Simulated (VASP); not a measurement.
CrSiTe3, 10 atoms in the cell. The structure is trigonal, space group R-3 (No. 148). Conventional cell: a = 6.831 Å, b = 6.831 Å, c = 21.773 Å, α = 90.00°, β = 90.00°, γ = 120.00°. Te (site symmetry 1) has 1 Si at 2.53 Å and 2 Cr at 2.79 to 2.80 Å as nearest neighbours. Cr (site symmetry 3) has 6 Te at 2.79 to 2.80 Å as nearest neighbours. Around Si (site symmetry 3) lie 1 Si at 2.27 Å and 3 Te at 2.53 Å. The cell is a database's computed one.

```yaml
Program: VASP 6.6.1
Task: single point
Functional: PBEsol
Potentials_or_basis: VASP PAW PBE potentials, release 64 (Te, Cr_pv, Si)
Cutoff: 520 eV
k_mesh: 5 × 5 × 5
Occupations: gaussian, width 0.1 eV
Spin: collinear spin, ferromagnetic start
Starting_moments: "[0.0, 0.0, 0.0, 0.0, 0.0, 0.0, 3.0, 3.0, 0.0, 0.0] μB"
Further_INCAR_settings: ALGO = Fast; EDIFF = 1.00e-06
```

Potentials or basis: VASP PAW PBE potentials, release 64 (Te, Cr_pv, Si).

The run is started by

```bash
$ python run.py
```

Hardware: 1 thread of Intel(R) Xeon(R) 6975P-C (Granite Rapids), with other jobs on the host.

Task: Estimate the wall time of this run.

Result: Run time: 10 min on 1 thread of Intel(R) Xeon(R) 6975P-C (Granite Rapids), on a shared host, peak memory 1 GiB. Counts: scf iterations 17, k points 23.
